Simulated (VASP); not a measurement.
# YIr2: single point with r2SCAN

Crystal: YIr2.

```xyz
6
Lattice="0.0000 3.8201 3.8201 3.8201 0.0000 3.8201 3.8201 3.8201 0.0000" Properties=species:S:1:pos:R:3 pbc="T T T"
Y     0.0000    0.0000    0.0000
Y     1.9100    1.9100    1.9100
Ir    4.7751    4.7751    4.7751
Ir    4.7751    2.8650    2.8650
Ir    2.8650    2.8650    4.7751
Ir    2.8650    4.7751    2.8650
```

```yaml
Program: VASP 6.6.1
Task: single point
Functional: r2SCAN
Potentials_or_basis: VASP PAW PBE potentials, release 64 (Y_sv, Ir)
Cutoff: 520 eV
k_mesh: 8 × 8 × 8
Occupations: fermi-dirac, width 0.1 eV
Spin: no spin polarisation
```

The pressure is -7.0 GPa and the band gap on the k mesh is zero (bands 29 and 30 overlap by 0.58 eV).

Levels at points of the mesh, in eV from the Fermi level:
```tsv
k point	band 26	band 27	band 28	band 29	band 30	band 31	band 32	band 33
(0.00, 0.00, 0.00)	-0.66	-0.63	-0.63	-0.03	-0.03	-0.03	1.07	2.20
(0.50, 0.00, 0.00)	-0.83	-0.83	-0.33	-0.33	1.11	1.18	1.18	1.74
(0.50, 0.50, 0.00)	-2.49	-0.64	-0.64	-0.54	-0.54	0.68	0.68	2.64
```

Run time: 7.7 min on 1 thread of Intel(R) Xeon(R) Platinum 8259CL CPU @ 2.50GHz (Skylake/Cascade Lake) (shared host), peak memory 0.33 GiB.

Caveat: the cell stands under tension; the PAW data sets were made with another functional, which shifts forces and pressure a little; spin-orbit coupling is left out, which moves the levels of the heavy elements.
